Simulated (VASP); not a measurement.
# SnAu (Yuanjiangite): cell size against the level of theory, part 3 of 3

Aim: relax SnAu (Yuanjiangite) at several levels and hold each cell against experiment. LASPH is on for some levels and off for others; the table marks which. The start is a cell from a database of measured crystal structures.

VASP 6.6.1, plane waves and PAW; the level of theory is named at each step.

Still holding for the runs below: The k-mesh is coarse for a metal.

So far. Step 4 (Relaxation with PBE): It ends at 23.86 Å³/atom, +7.4 % from the start, with 0.04 GPa left. The conventional cell has a = 4.397 and c = 5.701 Å. Step 5 (Relaxation with r2SCAN): It ends at 22.99 Å³/atom, +3.5 % from the start, with 0.01 GPa left. The conventional cell has a = 4.327 and c = 5.671 Å.

The database entry behind the starting cell differs from later determinations by our own check (0.1 to 0.3 % short, probably kX units), so it need not match the best structure at ambient conditions.

## Step 6: Relaxation with PBEsol + D3(BJ)

This step: PBEsol with D3(BJ); plane waves and PAW (Au, Sn_d) (VASP 6.6.1).

A dispersion term adds the long-range attraction that semilocal functionals lack. D3 with Becke-Johnson damping keeps a finite attraction at short range.

The input, INCAR:

```
SYSTEM = SnAu
PREC = Accurate
ENCUT = 520
EDIFF = 1E-06
NELM = 100
ISMEAR = -1
SIGMA = 0.05
LREAL = .FALSE.
ALGO = Normal
GGA = PS
IVDW = 12
NBANDS = 31
LORBIT = 11
LWAVE = .FALSE.
LCHARG = .FALSE.
KPAR = 2
IBRION = 2
NSW = 60
ISIF = 3
EDIFFG = -0.01
```

The input, POSCAR:

```
SnAu
1.0
    4.3140000000      0.0000000000      0.0000000000
   -2.1570000000      3.7360335919      0.0000000000
    0.0000000000      0.0000000000      5.5120000000
Au Sn
2 2
Direct
    0.0000000000      0.0000000000      0.5000000000
    0.0000000000      0.0000000000      0.0000000000
    0.6666666667      0.3333333333      0.7500000000
    0.3333333333      0.6666666667      0.2500000000
```

The input, KPOINTS:

```
Automatic mesh
0
Gamma
6 6 4
0 0 0
```

Potentials, in the order of the species: Au and Sn_d (PBE family, release 64).

Command:

```bash
> mpirun -np 2 vasp_std
```

The program printed:

```text
[banner, memory and clock lines left out]
running    2 mpi-ranks, on    1 nodes
[...]
[... a notice as in an earlier step ...]

 LDA part: xc-table for (Slater+PW92), standard interpolation
 POSCAR, INCAR and KPOINTS ok, starting setup
[...]
entering main loop
       N       E                     dE             d eps       ncg     rms          rms(c)
[... 12 cycles as in an earlier step ...]
   1 F= -.19065953E+02 E0= -.19060176E+02  d E =-.190660E+02
[... from here on, the cycles between the ionic steps are left out ...]
   2 F= -.19069288E+02 E0= -.19064193E+02  d E =-.333485E-02
   3 F= -.19080815E+02 E0= -.19075635E+02  d E =-.148619E-01
   4 F= -.19083160E+02 E0= -.19078290E+02  d E =-.234545E-02
   5 F= -.19084136E+02 E0= -.19080859E+02  d E =-.332095E-02
   6 F= -.19084510E+02 E0= -.19080624E+02  d E =-.369585E-02
[...]
reached required accuracy - stopping structural energy minimisation
```

It took 41 s on 2 MPI ranks of Intel Xeon 6975P-C (Granite Rapids), shared host; peak memory 0.48 GiB.

OUTCAR, selected parts (step 6):

```text
 Edisp (eV)   -1.97348

 Edisp (eV)   -1.97292

  Total       0.02919     0.02919     0.03482    -0.00000     0.00000    -0.00000
  in kB       0.53923     0.53923     0.64342    -0.00000     0.00000    -0.00000
  external pressure =        0.57 kB  Pullay stress =        0.00 kB

 POSITION                                       TOTAL-FORCE (eV/Angst)
 -----------------------------------------------------------------------------------
      0.00000     -0.00000      2.77347         0.000000      0.000000     -0.000000
      0.00000      0.00000      0.00000         0.000000      0.000000     -0.000000
      2.12437      1.22651      4.16020         0.000000     -0.000000      0.000000
     -0.00000      2.45301      1.38673        -0.000000      0.000000     -0.000000
 -----------------------------------------------------------------------------------
    total drift:                                0.000000     -0.000000      0.000000

  FREE ENERGIE OF THE ION-ELECTRON SYSTEM (eV)
  ---------------------------------------------------
  free  energy   TOTEN  =       -19.0845104584 eV

  energy  without entropy=      -19.0767380107  energy(sigma->0) =      -19.08062423

[... 2 parts as in an earlier step ...]

[... 2 further parts left out ...]
[key lines of the parts left out:]
E-fermi :   8.9412
```

Dispersion corrections of this kind ignore metallic screening and tend to overbind metals.

It ends at 21.68 Å³/atom, -2.4 % from the start, with 0.06 GPa left. The conventional cell has a = 4.249 and c = 5.547 Å. Against plain PBEsol, the dispersion term moves a by -1.4 % and c by -0.8 %.

## Step 7: The cells as a table

This step: relaxed cells at several levels; plane waves and PAW (VASP 6.6.1).

This step runs nothing: it gathers the runs above.

Lengths are those of the conventional cell; cost is the wall time of each run, as given at its step, times its ranks, without the set-up around it; LASPH differs between rows, which moves results and costs too. Results by level, by row:

| level | volume (Å³/atom) | change from the start (%) | a (Å) | c (Å) | cost (core minutes) | LASPH |
| --- | --- | --- | --- | --- | --- | --- |
| PBEsol | 22.5 | 1.3 | 4.31 | 5.594 | 1.3 | off |
| LDA | 22 | -0.9 | 4.273 | 5.564 | 1.2 | off |
| PBE | 23.86 | 7.4 | 4.397 | 5.701 | 1.73 | off |
| r2SCAN | 22.99 | 3.5 | 4.327 | 5.671 | 7.4 | on |
| PBEsol + D3(BJ) | 21.68 | -2.4 | 4.249 | 5.547 | 1.37 | off |

## Step 8: Outcome

| Property | Result |
| --- | --- |
| volume, PBEsol | 22.50 Å³/atom |
| volume, LDA | 22.00 Å³/atom |
| volume, PBE | 23.86 Å³/atom |
| volume, r2SCAN | 22.99 Å³/atom |
| volume, PBEsol + D3(BJ) | 21.68 Å³/atom |

For SnAu (Yuanjiangite) the levels give volumes between 21.68 Å³/atom (PBEsol + D3(BJ)) and 23.86 Å³/atom (PBE), a spread of 10.1 %, while the cost of the finished runs spans a factor of 6.2. No level comes within 1 % of experiment on every length. Thermal and zero-point expansion, often some tenths of a per cent in length, bear on this order: with the measured lengths lowered by an assumed 0.4 % the nearest is still LDA. The costs hold the number of ionic steps as well as the price of the functional. Adding D3(BJ) to PBEsol changes the volume by -3.6 % (a by -1.4 % and c by -0.8 %). Pairwise corrections of the D and TS kind ignore the screening in a metal, so they may overbind here. Within 0.02 Å all end in space group P6_3/mmc; the runs can't lower the symmetry of the start. The k-sampling is coarse for a metal, so the Fermi level, pressures and the shape of the cell carry errors. Spin-orbit coupling is left out. LASPH is on for some levels and off for others, so differences between them are not the functional's alone. Each is a single relaxation on the plane waves of the start cell, so larger changes of volume carry a basis-set error that was not tested here.

Computed beside measured:

| quantity | measured | PBEsol | LDA | PBE | r2SCAN | PBEsol + D3(BJ) |
| --- | --- | --- | --- | --- | --- | --- |
| lattice constant a (Å) | 4.322 | 4.310 (-0.3 %) | 4.273 (-1.1 %) | 4.397 (+1.7 %) | 4.327 (+0.1 %) | 4.249 (-1.7 %) |
| lattice constant c (Å) | 5.523 | 5.594 (+1.3 %) | 5.564 (+0.7 %) | 5.701 (+3.2 %) | 5.671 (+2.7 %) | 5.547 (+0.4 %) |

Measured values from arxiv:1911.10002 (2019).

How well it matches: For the lattice constant a, of the levels listed nearest comes r2SCAN (+0.1 %, good agreement) and farthest PBE (+1.7 %, a clear miss). For the lattice constant c, of the levels listed nearest comes PBEsol + D3(BJ) (+0.4 %, good agreement) and farthest PBE (+3.2 %, a clear miss). The grades are ours: good and fair within 0.7 and 1.5 % for the lattice constant a and 0.8 and 2 % for the lattice constant c. Zero-point motion and thermal expansion are not in the computed lattice constants.

[Lines on the potential files, build, host, timing and source positions are cut from VASP's logs without a mark.]

[Logs are printed without paths, hosts, clocks, repeated set-up lines and the standing remarks that a program may print on its own settings, such as how far it seeks lower states.]

[Hosts, paths, dates, database ids (printed as entryN), source tags and the programs' standing remarks are cut or masked in the printed files.]

[A measured line is paired with the nearest computed mode of its activity, which favours agreement.]

[In band tables of VASP the shares of atoms and orbitals are scaled to a sum of 1 inside the atoms' spheres.]
